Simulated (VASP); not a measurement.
# LiNbO3 (P1) in VASP: further runs

LiNbO3 is run at these levels: PBE; tasks: single point.

Everything below comes from runs of VASP 6.6.1. Logs are shortened: lines on timing, memory, paths and dates and some standing lists are left out, and cuts for length are marked.

## (1) The cell of the first run

The typed cell holds 10 atoms: a = 5.554 Å, b = 5.554 Å, c = 5.554 Å, α = 56.91°, β = 56.91°, γ = 56.91°.

## (2) Single point, PBE

INCAR reads:

```
SYSTEM = LiNbO3
PREC     = Accurate       ! precision mode
ENCUT    = 520            ! plane-wave cutoff, eV
EDIFF    = 1E-6           ! SCF threshold, eV
ISMEAR   = -1             ! smearing method
SIGMA    = 0.05           ! smearing width, eV
LREAL    = .FALSE.        ! projectors in reciprocal space
LASPH    = .TRUE.         ! aspherical terms in the spheres
NELM     = 100            ! most SCF steps
ALGO     = Normal         ! electronic algorithm
ISIF     = 2              ! what is computed and relaxed
LWAVE    = .FALSE.        ! write WAVECAR
LCHARG   = .FALSE.        ! write CHGCAR
GGA      = PE             ! functional
NBANDS   = 45             ! bands
```

KPOINTS reads:

```
Automatic mesh
0
G
  3 3 3
  0 0 0
```

POSCAR reads:

```
LiNbO3
1.0
    2.6459740900      1.5276555200      4.6375983200
   -2.6459740900      1.5276555200      4.6375983200
    0.0000000000     -3.0553060300      4.6375999700
Li Nb O
2 2 6
Direct
    0.2973361604      0.2730241309      0.2889317923
    0.7483813150      0.7758762932      0.7918085865
    0.0167653750      0.0003294620      0.0132680725
    0.5069627371      0.5156275990      0.5091443398
    0.1424333774      0.3588799414      0.7597255515
    0.7044432625      0.1538978110      0.3804320966
    0.3498048058      0.7447852420      0.1399818953
    0.2477496282      0.8829516154      0.6260201032
    0.8583365344      0.6382689978      0.2445354721
    0.6591995149      0.2404471151      0.8425843811
```

Potentials or basis: VASP PAW PBE potentials, release 64 (Li_sv, Nb_sv, O).

Launch:

```sh
$ cat potpaw_PBE.64/Li_sv/POTCAR potpaw_PBE.64/Nb_sv/POTCAR potpaw_PBE.64/O/POTCAR > POTCAR
$ mpirun -np 1 vasp_std > vasp.out
```

OUTCAR:

```text
SYSTEM = LiNbO3
   PREC = Accurate
   ENCUT = 520
   EDIFF = 1E-6
   ISMEAR = -1
   LREAL = .FALSE.
   LASPH = .TRUE.
   NELM = 100
   ISIF = 2
   GGA = PE

 ion  position               nearest neighbor table
   1  0.297  0.273  0.289-   8 1.98   9 2.20  10 2.21   6 2.25
   2  0.748  0.776  0.792-   7 2.01   6 2.12   5 2.16
   3  0.017  0.000  0.013-   7 1.84   5 1.95   8 2.07   6 2.08   9 2.08  10 2.10
   4  0.507  0.516  0.509-   9 1.91  10 1.92   8 1.97   6 2.01   5 2.08   7 2.12
   5  0.142  0.359  0.760-   3 1.95   4 2.08   2 2.16
   6  0.704  0.154  0.380-   4 2.01   3 2.08   2 2.12   1 2.25
   7  0.350  0.745  0.140-   3 1.84   2 2.01   4 2.12
   8  0.248  0.883  0.626-   4 1.97   1 1.98   3 2.07
   9  0.858  0.638  0.245-   4 1.91   3 2.08   1 2.20
  10  0.659  0.240  0.843-   4 1.92   3 2.10   1 2.21

  LATTYP: Found a trigonal (rhomboedric) cell.
 ALAT       =     5.5535779863
 COS(alpha) =     0.5460004522

  Lattice vectors:

 A1 = (   2.6459740900,   1.5276555200,   4.6375983200)
 A2 = (  -2.6459740900,   1.5276555200,   4.6375983200)
 A3 = (   0.0000000000,  -3.0553060300,   4.6375999700)

Analysis of symmetry for initial positions (statically):
=====================================================================
 Subroutine PRICEL returns:
 Original cell was already a primitive cell.

 Routine SETGRP: Setting up the symmetry group for a
 trigonal (rhombohedral) supercell.

 Subroutine GETGRP returns: Found  1 space group operations
 (whereof  1 operations were pure point group operations)
 out of a pool of 12 trial point group operations.

The static configuration has the point symmetry C_1 .

Analysis of symmetry for dynamics (positions and initial velocities):
=====================================================================
 Subroutine PRICEL returns:
 Original cell was already a primitive cell.

 Routine SETGRP: Setting up the symmetry group for a
 trigonal (rhombohedral) supercell.

 Subroutine GETGRP returns: Found  1 space group operations
 (whereof  1 operations were pure point group operations)
 out of a pool of 12 trial point group operations.

The dynamic configuration has the point symmetry C_1 .

 Subroutine INISYM returns: Found  1 space group operations
 (whereof  1 operations are pure point group operations),
 and found     1 'primitive' translations

----------------------------------------------------------------------------------------

[... 105 lines left out ...]
   POTIM  = 0.5000    time-step for ionic-motion
   TEBEG  =    0.0;   TEEND  =   0.0 temperature during run
   PSTRESS=    0.0 pullay stress
   NELECT =      68.0000    total number of electrons
   NUPDOWN=      -1.0000    fix difference up-down
   EMIN   =  10.00;   EMAX   =-10.00  energy-range for DOS
   EFERMI =   0.00;   METHOD = LEGACY
   ISMEAR =    -1;   SIGMA  =   0.05  broadening in eV -4-tet -1-fermi 0-gaus
   EFERMI_NEDOS =   21; number of points for ismear=-14 and -15
   IALGO  =     38    algorithm
   IMIX   =      4    mixing-type and parameters
     AMIX     =   0.40;   BMIX     =  1.00
     AMIX_MAG =   1.60;   BMIX_MAG =  1.00
  volume/ion in A,a.u.               =      11.25        75.90
  Fermi-wavevector in a.u.,A,eV,Ry     =   1.384287  2.615923 26.072171  1.916251
  Thomas-Fermi vector in A             =   2.508805
   LORBIT       =      0    0 simple, 1 ext, 2 COOP (PROOUT), +10 PAW based schemes
   GGA     = PE    functional components
   LHFCALC =     F    Hartree Fock is set to
   AEXX    =    0.0000 exact exchange contribution
   IVDW    =     0    specifies the selected vdW correction
   LEPSILON=     F    determine dielectric tensor
   LRPA    =     F    only Hartree local field effects (RPA)
 non-spin polarized calculation
  energy-cutoff  :      520.00
  volume of cell :      112.47
 maximum number of plane-waves:      3036
 NGX is ok and might be reduce to    42
   NGX = 21   NGY = 21   NGZ = 21

 number of electron      67.9999995 magnetization

 Free energy of the ion-electron system (eV)
  ---------------------------------------------------
  ext. energy  EPLUGINS =         0.00000000
  ---------------------------------------------------
  free energy    TOTEN  =       -79.54495999 eV

  energy without entropy =      -79.54495999  energy(sigma->0) =      -79.54495999

 E-fermi :   4.4930     XC(G=0): -10.4889

 val. band max:        3.3418764139   @ k =   0.0000   0.0000   0.0000
 cond. band min:       5.9874115795   @ k =   0.0000   0.0000   0.0000
 fundamental gap:      2.6455351655
 Fermi energy:         4.4929739189

 k-point     1 :       0.0000    0.0000    0.0000
  band No.  band energies     occupation
      1     -51.3491      2.00000
      2     -51.1781      2.00000
      3     -40.0594      2.00000
      4     -39.8497      2.00000
      5     -27.6357      2.00000
      6     -27.4788      2.00000
[... 661 lines left out ...]
     44      12.2840      0.00000
     45      12.4400      0.00000

------------------------ aborting loop because EDIFF is reached ----------------------------------------

  FORCE on cell =-STRESS in cart. coord.  units (eV):
  Direction    XX          YY          ZZ          XY          YZ          ZX
  --------------------------------------------------------------------------------------
  -------------------------------------------------------------------------------------
  Total       -1.4190193     -2.9491444     -1.5374352     -0.2783180      0.2961813      2.6235600
  in kB      -20.2136118    -42.0098989    -21.9004196     -3.9645776      4.2190364     37.3720228
  external PRESSURE =     -28.0413101 kB  Pullay stress =       0.0000000 kB

 VOLUME and BASIS-vectors are now :
 -----------------------------------------------------------------------------
  energy-cutoff  :      520.00
  volume of cell :      112.47
      direct lattice vectors                 reciprocal lattice vectors
     2.645974090  1.527655520  4.637598320     0.188966325  0.109099785  0.071876236
    -2.645974090  1.527655520  4.637598320    -0.188966325  0.109099785  0.071876236
     0.000000000 -3.055306030  4.637599970     0.000000000 -0.218199492  0.071876354

 POSITION                                       TOTAL-FORCE (eV/Angst)
 -----------------------------------------------------------------------------------
      0.06433     -0.01146      3.98505        -0.027621      0.051459      0.131493
     -0.07275     -0.09068     10.74099         0.080888      0.290390      0.208802
      0.04349     -0.01442      0.14081        -2.018198      0.462716     -0.137988
     -0.02293      0.00657      7.10357         0.811949     -0.986793      0.627684
     -0.57271     -1.55536      5.84819        -0.499719     -0.604300     -0.407698
      1.45673      0.14891      5.74493         1.252012      1.136149     -0.993269
     -1.04511      1.24447      5.72545         0.833073     -0.070029      0.499644
     -1.68073     -0.18536      8.14697         0.278494     -0.456501     -0.124572
      0.58229      1.53917      8.07471         0.003142      0.510655      0.153471
      1.10801     -1.20000      8.07977        -0.714020     -0.333746      0.042433
 -----------------------------------------------------------------------------------
    total drift:                                0.000312      0.000476      0.000323

  FREE ENERGIE OF THE ION-ELECTRON SYSTEM (eV)
  ---------------------------------------------------
  free  energy   TOTEN  =       -79.5449599948 eV

  energy  without entropy=      -79.5449599947  energy(sigma->0) =      -79.54495999
```

Run time: 4.6 min. Hardware: 1 thread of AMD EPYC 7R13, shared host; peak memory 0.25 GiB.

Results:

```yaml
Free_energy: -79.5450 eV
Largest_force: 2.075 eV/Å
Band_gap_on_the_k_mesh: 2.65 eV, direct
```

Forces in eV/Å, atoms in the order of the input:
```
Li  -0.028  0.051  0.131
Li   0.081  0.290  0.209
Nb  -2.018  0.463 -0.138
Nb   0.812 -0.987  0.628
O   -0.500 -0.604 -0.408
O    1.252  1.136 -0.993
O    0.833 -0.070  0.500
O    0.278 -0.457 -0.125
O    0.003  0.511  0.153
O   -0.714 -0.334  0.042
```

Levels at points of the mesh, in eV from the valence-band top:
| k point | band 32 | band 33 | band 34 | band 35 | band 36 | band 37 |
| --- | --- | --- | --- | --- | --- | --- |
| (0.00, 0.00, 0.00) | -0.26 | -0.13 | 0.00 | 2.65 | 2.72 | 3.12 |

Caveat: the k points lie up to 0.48 Å⁻¹ apart; the cutoff is under 1.25 times the usual one of these potentials, so pressure, stress and relaxed cells hold a basis-set (Pulay) error; forces of over 1 eV/Å act on the atoms, so gaps and moduli don't describe the material at rest. A hybrid or GW would open this gap; PBE tends to underestimate it.

## (3) Single point, PBE

INCAR reads:

```
SYSTEM = LiNbO3
ALGO = Normal
EDIFF = 1E-6
ENCUT = 520
GGA = PE
ISIF = 2
ISMEAR = -1
LASPH = .TRUE.
LCHARG = .FALSE.
LREAL = .FALSE.
LWAVE = .FALSE.
NBANDS = 45
NELM = 100
PREC = Accurate
SIGMA = 0.05
```

KPOINTS reads:

```
k-points
0
G
  3 3 3
  0 0 0
```

POSCAR reads:

```
LiNbO3
1.0
    2.6459740900      1.5276555200      4.6375983200
   -2.6459740900      1.5276555200      4.6375983200
    0.0000000000     -3.0553060300      4.6375999700
Li Nb O
2 2 6
Direct
    0.3167895922      0.2730268809      0.3016334147
    0.7508047395      0.7795351796      0.7920038782
    0.0212212960     -0.0071085354      0.0181554437
    0.5063317195      0.5190185406      0.5120681757
    0.1196811535      0.3628562483      0.7735404906
    0.6851233806      0.1513124089      0.3661936775
    0.3603009343      0.7135345519      0.1599770050
    0.2490037217      0.9004639936      0.6116643249
    0.8637328051      0.6435636046      0.2186123662
    0.6608811216      0.2369790115      0.8414823142
```

Potentials or basis: VASP PAW PBE potentials, release 64 (Li_sv, Nb_sv, O).

Launch:

```sh
$ cat potpaw_PBE.64/Li_sv/POTCAR potpaw_PBE.64/Nb_sv/POTCAR potpaw_PBE.64/O/POTCAR > POTCAR
$ mpirun -np 1 vasp_std > vasp.out
```

Run time: 4.1 min. Hardware: 1 thread of AMD EPYC 7R13, shared host; peak memory 0.25 GiB.

The run converged. Its results:

```yaml
Free_energy: -79.3945 eV
Largest_force: 1.853 eV/Å
Band_gap_on_the_k_mesh: 2.74 eV, indirect (the least direct gap lies 2.3 meV higher)
```

Forces on the atoms (eV/Å):
```
Li  -0.215  0.205 -0.059
Li   0.109  0.105  0.240
Nb  -1.755  0.198  0.240
Nb   0.727 -0.629  0.740
O    0.234  0.010  0.164
O    1.674  0.685  0.403
O   -1.008  0.733 -0.484
O    1.222 -0.855 -0.546
O   -0.100 -0.726 -0.147
O   -0.888  0.274 -0.552
```

Levels at points of the mesh, in eV from the valence-band top:
```csv
k point,band 31,band 32,band 33,band 34,band 35,band 36,band 37,band 38
"(0.00, 0.00, 0.00)",-0.43,-0.27,-0.19,0.00,2.74,2.85,3.40,4.23
```

Caveat: the k points lie up to 0.48 Å⁻¹ apart; the cutoff is under 1.25 times the usual one of these potentials, so pressure, stress and relaxed cells hold a basis-set (Pulay) error; forces of over 1 eV/Å act on the atoms, so gaps and moduli don't describe the material at rest.

## (4) Single point, PBE

INCAR reads:

```
SYSTEM = LiNbO3
PREC     = Accurate       ! precision mode
ENCUT    = 520            ! plane-wave cutoff, eV
EDIFF    = 1E-6           ! SCF threshold, eV
ISMEAR   = -1             ! smearing method
SIGMA    = 0.05           ! smearing width, eV
LREAL    = .FALSE.        ! projectors in reciprocal space
LASPH    = .TRUE.         ! aspherical terms in the spheres
NELM     = 80             ! most SCF steps
ALGO     = Normal         ! electronic algorithm
ISIF     = 2              ! what is computed and relaxed
LWAVE    = .FALSE.        ! write WAVECAR
LCHARG   = .FALSE.        ! write CHGCAR
GGA      = PE             ! functional
NBANDS   = 45             ! bands
```

KPOINTS reads:

```
regular mesh
0
G
  3 3 3
  0 0 0
```

POSCAR reads:

```
LiNbO3
1.0
    2.6459740900      1.5276555200      4.6375983200
   -2.6459740900      1.5276555200      4.6375983200
    0.0000000000     -3.0553060300      4.6375999700
Li Nb O
2 2 6
Direct
    0.3202711979      0.2804726223      0.3088078915
    0.7772137938      0.7884036237      0.7887157837
    0.0201087434     -0.0044583906      0.0182359303
    0.5063055298      0.5177716285      0.5183350238
    0.1056855083      0.3610765201      0.7920586565
    0.7077289862      0.1274689581      0.3433651947
    0.3712397918      0.6971719328      0.1589006352
    0.2616111204      0.8859520791      0.6153620089
    0.8530456315      0.6433243791      0.2220605399
    0.6525896377      0.2386793110      0.8379749538
```

Launch:

```sh
$ cat potpaw_PBE.64/Li_sv/POTCAR potpaw_PBE.64/Nb_sv/POTCAR potpaw_PBE.64/O/POTCAR > POTCAR
$ mpirun -np 1 vasp_std > vasp.out
```

Run time: 3 min. Hardware: 1 thread of AMD EPYC 7R13, shared host; peak memory 0.25 GiB.

Results (log left out):

```yaml
Free_energy: -79.4547 eV
Largest_force: 1.736 eV/Å
Band_gap_on_the_k_mesh: 3.17 eV, indirect (least direct gap 3.24 eV)
```

Forces in eV/Å, atoms in the order of the input:
```
Li  -0.212  0.158 -0.308
Li   0.035 -0.247  0.072
Nb   0.086 -0.072  0.260
Nb  -0.455  0.799  0.188
O    0.431  1.148  0.239
O    0.313 -0.894  1.455
O   -1.433  0.454 -0.750
O    0.524 -0.543 -0.717
O    0.307 -0.527 -0.193
O    0.403 -0.275 -0.246
```

Levels at points of the mesh, in eV from the valence-band top:
| k point | band 32 | band 33 | band 34 | band 35 | band 36 | band 37 |
| --- | --- | --- | --- | --- | --- | --- |
| (0.00, 0.00, 0.00) | -0.43 | -0.28 | 0.00 | 3.24 | 3.27 | 3.91 |

Caveat: the k points lie up to 0.48 Å⁻¹ apart; the cutoff is under 1.25 times the usual one of these potentials, so pressure, stress and relaxed cells hold a basis-set (Pulay) error; forces of over 1 eV/Å act on the atoms, so gaps and moduli don't describe the material at rest. A k mesh can miss the band edges.
